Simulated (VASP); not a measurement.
# CsGeBr3 (Pm-3m) in VASP: single point with PBEsol

Aim: the single point of CsGeBr3 with PBEsol.

Everything below comes from runs of VASP 6.6.1. Logs are shortened: lines on timing, memory, paths and dates and some standing lists are left out, and cuts for length are marked.

### Step 1. The crystal as given

It takes space group Pm-3m (No. 221, cubic). Conventional cell: a = 5.533 Å, b = 5.533 Å, c = 5.533 Å, α = 90.00°, β = 90.00°, γ = 90.00°. Cs (site symmetry m-3m) has 12 Br at 3.91 Å as nearest neighbours. Around Ge (site symmetry m-3m) lie 6 Br at 2.77 Å. Around Br (site symmetry 4/mmm) lie 2 Ge at 2.77 Å.

The cell comes from a database or a generator and needn't be the stable form of this composition.

### Step 2. Single point, PBEsol

The input, INCAR:

```
SYSTEM = CsGeBr3
ALGO = Normal
EDIFF = 1E-6
ENCUT = 520
GGA = PS
ISIF = 2
ISMEAR = 0
LASPH = .True.
LCHARG = .False.
LREAL = .False.
LUSENCCL = .False.
LWAVE = .False.
NBANDS = 30
NELM = 100
PREC = Accurate
SIGMA = 0.01
```

The input, KPOINTS:

```
k-points
0
Gamma
  2 2 2
  0 0 0
```

The input, POSCAR:

```
CsGeBr3
1.0
    5.5333271400      0.0000000000      0.0000000000
    0.0000000000      5.5333271400      0.0000000000
    0.0000000000      0.0000000000      5.5333271400
Cs Ge Br
1 1 3
Direct
    0.0000000000      0.0000000000      0.0000000000
    0.5000000000      0.5000000000      0.5000000000
    0.5000000000      0.5000000000      0.0000000000
    0.5000000000      0.0000000000      0.5000000000
    0.0000000000      0.5000000000      0.5000000000
```

Potentials or basis: VASP PAW PBE potentials, release 64 (Cs_sv, Ge_d, Br).

Launch:

```console
cat potpaw_PBE.64/Cs_sv/POTCAR potpaw_PBE.64/Ge_d/POTCAR potpaw_PBE.64/Br/POTCAR > POTCAR
mpirun -np 1 vasp_std > vasp.out
```

OUTCAR:

```text
SYSTEM = CsGeBr3
   EDIFF = 1E-6
   ENCUT = 520
   GGA = PS
   ISIF = 2
   ISMEAR = 0
   LASPH = .True.
   LREAL = .False.
   NELM = 100
   PREC = Accurate

 ion  position               nearest neighbor table
   1  0.000  0.000  0.000-
   2  0.500  0.500  0.500-   3 2.77   4 2.77   5 2.77   3 2.77   4 2.77   5 2.77
   3  0.500  0.500  0.000-   2 2.77   2 2.77
   4  0.500  0.000  0.500-   2 2.77   2 2.77
   5  0.000  0.500  0.500-   2 2.77   2 2.77

  LATTYP: Found a simple cubic cell.
 ALAT       =     5.5333271400

  Lattice vectors:

 A1 = (   5.5333271400,   0.0000000000,   0.0000000000)
 A2 = (   0.0000000000,   5.5333271400,   0.0000000000)
 A3 = (   0.0000000000,   0.0000000000,   5.5333271400)

Analysis of symmetry for initial positions (statically):
=====================================================================
 Subroutine PRICEL returns:
 Original cell was already a primitive cell.

 Routine SETGRP: Setting up the symmetry group for a
 simple cubic supercell.

 Subroutine GETGRP returns: Found 48 space group operations
 (whereof 48 operations were pure point group operations)
 out of a pool of 48 trial point group operations.

The static configuration has the point symmetry O_h .

Analysis of symmetry for dynamics (positions and initial velocities):
=====================================================================
 Subroutine PRICEL returns:
 Original cell was already a primitive cell.

 Routine SETGRP: Setting up the symmetry group for a
 simple cubic supercell.

 Subroutine GETGRP returns: Found 48 space group operations
 (whereof 48 operations were pure point group operations)
 out of a pool of 48 trial point group operations.

The dynamic configuration has the point symmetry O_h .

 Subroutine INISYM returns: Found 48 space group operations
 (whereof 48 operations are pure point group operations),
 and found     1 'primitive' translations

----------------------------------------------------------------------------------------

                                     Primitive cell

  volume of cell :     169.4178

  direct lattice vectors                    reciprocal lattice vectors
     5.533327140  0.000000000  0.000000000     0.180723094  0.000000000  0.000000000
     0.000000000  5.533327140  0.000000000     0.000000000  0.180723094  0.000000000
     0.000000000  0.000000000  5.533327140     0.000000000  0.000000000  0.180723094

  length of vectors
     5.533327140  5.533327140  5.533327140     0.180723094  0.180723094  0.180723094

  position of ions in fractional coordinates (direct lattice)
     0.000000000  0.000000000  0.000000000
     0.500000000  0.500000000  0.500000000
     0.500000000  0.500000000  0.000000000
     0.500000000  0.000000000  0.500000000
     0.000000000  0.500000000  0.500000000

  ion indices of the primitive-cell ions
   primitive index   ion index
                 1           1
                 2           2
                 3           3
                 4           4
                 5           5

----------------------------------------------------------------------------------------

 KPOINTS: k-points

Automatic generation of k-mesh.
 Grid dimensions read from file:
 generate k-points for:    2    2    2

 Generating k-lattice:

  Cartesian coordinates                     Fractional coordinates (reciprocal lattice)
     0.090361547  0.000000000  0.000000000     0.500000000  0.000000000  0.000000000
     0.000000000  0.090361547  0.000000000     0.000000000  0.500000000  0.000000000
     0.000000000  0.000000000  0.090361547     0.000000000  0.000000000  0.500000000

  Length of vectors
     0.090361547  0.090361547  0.090361547

  Shift w.r.t. Gamma in fractional coordinates (k-lattice)
     0.000000000  0.000000000  0.000000000

 Subroutine IBZKPT returns following result:
 ===========================================

 Found      4 irreducible k-points:

 Following reciprocal coordinates:
            Coordinates               Weight
  0.000000  0.000000  0.000000      1.000000
  0.500000  0.000000  0.000000      3.000000
  0.500000  0.500000  0.000000      3.000000
  0.500000  0.500000  0.500000      1.000000
   k-points           NKPTS =      4   k-points in BZ     NKDIM =      4   number of bands    NBANDS=     30
   number of dos      NEDOS =    301   number of ions     NIONS =      5
   total plane-waves  NPLWV =  74088
   dimension x,y,z NGX =    42 NGY =   42 NGZ =   42
   dimension x,y,z NGXF=    84 NGYF=   84 NGZF=   84
   ions per type =               1   1   3
   NGX,Y,Z   is equivalent  to a cutoff of  12.62, 12.62, 12.62 a.u.
   NGXF,Y,Z  is equivalent  to a cutoff of  25.24, 25.24, 25.24 a.u.
 SYSTEM =  CsGeBr3
   PREC   = accura    normal or accurate (medium, high low for compatibility)
   ISTART =      0    job   : 0-new  1-cont  2-samecut
   ICHARG =      2    charge: 1-file 2-atom 10-const
   ISPIN  =      1    spin polarized calculation?
   LNONCOLLINEAR =      F non collinear calculations
   LSORBIT =      F    spin-orbit coupling
   LASPH  =      T    aspherical Exc in radial PAW
   ENCUT  =  520.0 eV  38.22 Ry    6.18 a.u.  10.29 10.29 10.29*2*pi/ulx,y,z
   NELM   =    100;   NELMIN=  2; NELMDL= -5     # of ELM steps
   EDIFF  = 0.1E-05   stopping-criterion for ELM
   LREAL  =      F    real-space projection
   EDIFFG = 0.1E-04   stopping-criterion for IOM
   NSW    =      0    number of steps for IOM
   IBRION =     -1    ionic relax: 0-MD 1-quasi-New 2-CG
   NFREE  =      0    steps in history (QN), initial steepest desc. (CG)
   ISIF   =      2    stress and relaxation
   ISYM   =      2    0-nonsym 1-usesym 2-fastsym
   POTIM  = 0.5000    time-step for ionic-motion
   TEBEG  =    0.0;   TEEND  =   0.0 temperature during run
   PSTRESS=    0.0 pullay stress
   NELECT =      44.0000    total number of electrons
   NUPDOWN=      -1.0000    fix difference up-down
   EMIN   =  10.00;   EMAX   =-10.00  energy-range for DOS
   EFERMI =   0.00;   METHOD = LEGACY
   ISMEAR =     0;   SIGMA  =   0.01  broadening in eV -4-tet -1-fermi 0-gaus
   EFERMI_NEDOS =   21; number of points for ismear=-14 and -15
   IALGO  =     38    algorithm
   IMIX   =      4    mixing-type and parameters
     AMIX     =   0.40;   BMIX     =  1.00
     AMIX_MAG =   1.60;   BMIX_MAG =  1.00
  volume/ion in A,a.u.               =      33.88       228.66
  Fermi-wavevector in a.u.,A,eV,Ry     =   1.044494  1.973808 14.843523  1.090968
  Thomas-Fermi vector in A             =   2.179249
   LORBIT       =      0    0 simple, 1 ext, 2 COOP (PROOUT), +10 PAW based schemes
   GGA     = PS    functional components
   LHFCALC =     F    Hartree Fock is set to
   AEXX    =    0.0000 exact exchange contribution
   IVDW    =     0    specifies the selected vdW correction
   LEPSILON=     F    determine dielectric tensor
   LRPA    =     F    only Hartree local field effects (RPA)
 non-spin polarized calculation
 Gauss-broadening in eV      SIGMA  =   0.01
  energy-cutoff  :      520.00
  volume of cell :      169.42
 maximum number of plane-waves:      4632
 NGX is ok and might be reduce to    42
   NGX = 21   NGY = 21   NGZ = 21

 number of electron      44.0000014 magnetization

 Free energy of the ion-electron system (eV)
  ---------------------------------------------------
  ext. energy  EPLUGINS =         0.00000000
  ---------------------------------------------------
  free energy    TOTEN  =       -16.01585322 eV

  energy without entropy =      -16.01585322  energy(sigma->0) =      -16.01585322

 E-fermi :   1.8964     XC(G=0):  -8.4306

 val. band max:        1.8270558939   @ k =   0.5000   0.5000   0.5000
 cond. band min:       2.2180360863   @ k =   0.5000   0.5000   0.5000
 fundamental gap:      0.3909801925
 Fermi energy:         1.8963523628

 k-point     1 :       0.0000    0.0000    0.0000
  band No.  band energies     occupation
      1     -23.7074      2.00000
      2     -23.7074      2.00000
      3     -23.6978      2.00000
      4     -23.6978      2.00000
      5     -23.6978      2.00000
      6     -19.5202      2.00000
[... 22 lines left out ...]
     29       7.0732      0.00000
     30       7.0732      0.00000

 k-point     2 :       0.5000    0.0000    0.0000
  band No.  band energies     occupation
      1     -23.7074      2.00000
      2     -23.7063      2.00000
      3     -23.6978      2.00000
      4     -23.6978      2.00000
      5     -23.6978      2.00000
      6     -19.5166      2.00000
[... 22 lines left out ...]
     29       7.1028      0.00000
     30       7.3568      0.00000

 k-point     3 :       0.5000    0.5000    0.0000
  band No.  band energies     occupation
      1     -23.7068      2.00000
      2     -23.7057      2.00000
      3     -23.6979      2.00000
      4     -23.6978      2.00000
      5     -23.6978      2.00000
      6     -19.5137      2.00000
[... 22 lines left out ...]
     29       8.1305      0.00000
     30       8.1315      0.00000

 k-point     4 :       0.5000    0.5000    0.5000
  band No.  band energies     occupation
      1     -23.7058      2.00000
      2     -23.7058      2.00000
      3     -23.6979      2.00000
      4     -23.6979      2.00000
      5     -23.6979      2.00000
      6     -19.5115      2.00000
[... 22 lines left out ...]
     29       6.7426      0.00000
     30       8.3809      0.00000

------------------------ aborting loop because EDIFF is reached ----------------------------------------

  FORCE on cell =-STRESS in cart. coord.  units (eV):
  Direction    XX          YY          ZZ          XY          YZ          ZX
  --------------------------------------------------------------------------------------
  -------------------------------------------------------------------------------------
  Total        1.3662822      1.3662822      1.3662822      0.0000000     -0.0000000      0.0000000
  in kB       12.9208758     12.9208758     12.9208758      0.0000000     -0.0000000      0.0000000
  external PRESSURE =      12.9208758 kB  Pullay stress =       0.0000000 kB

 VOLUME and BASIS-vectors are now :
 -----------------------------------------------------------------------------
  energy-cutoff  :      520.00
  volume of cell :      169.42
      direct lattice vectors                 reciprocal lattice vectors
     5.533327140  0.000000000  0.000000000     0.180723094  0.000000000  0.000000000
     0.000000000  5.533327140  0.000000000     0.000000000  0.180723094  0.000000000
     0.000000000  0.000000000  5.533327140     0.000000000  0.000000000  0.180723094

 POSITION                                       TOTAL-FORCE (eV/Angst)
 -----------------------------------------------------------------------------------
      0.00000      0.00000      0.00000         0.000000      0.000000      0.000000
      2.76666      2.76666      2.76666         0.000000      0.000000      0.000000
      2.76666      2.76666      0.00000         0.000000      0.000000      0.000000
      2.76666      0.00000      2.76666         0.000000      0.000000      0.000000
      0.00000      2.76666      2.76666         0.000000      0.000000      0.000000
 -----------------------------------------------------------------------------------
    total drift:                                0.000000     -0.000000     -0.000000

  FREE ENERGIE OF THE ION-ELECTRON SYSTEM (eV)
  ---------------------------------------------------
  free  energy   TOTEN  =       -16.0158532238 eV

  energy  without entropy=      -16.0158532238  energy(sigma->0) =      -16.01585322
```

Wall time 19 s (1 × NVIDIA H100 80GB with 1 thread of AMD EPYC 7R13 (Zen 3), shared host); peak memory 1.3 GiB.

Results:

| Property | Result |
| --- | --- |
| Free energy | -16.0159 eV |
| Pressure | 1.3 GPa |
| Band gap on the k mesh | 0.39 eV, direct |

Levels at points of the mesh, in eV from the valence-band top:
```tsv
k point	band 18	band 19	band 20	band 21	band 22	band 23	band 24	band 25	band 26	band 27
(0.00, 0.00, 0.00)	-2.46	-2.46	-2.21	-2.21	-2.21	3.00	3.72	3.72	4.33	4.33
(0.50, 0.00, 0.00)	-2.71	-2.68	-2.43	-2.43	-1.73	1.36	4.64	4.89	4.89	5.09
(0.50, 0.50, 0.00)	-2.84	-2.84	-2.76	-1.82	-0.86	0.94	0.94	4.54	5.26	5.60
(0.50, 0.50, 0.50)	-2.75	-1.79	-1.79	-1.79	0.00	0.39	0.39	0.39	4.49	4.92
```

Caveat: the k mesh is coarse (spacing up to 0.57 Å⁻¹), so the values aren't converged; the PAW data sets were made with another functional, which shifts forces and pressure a little; spin-orbit coupling is left out, which moves the levels of the heavy elements.
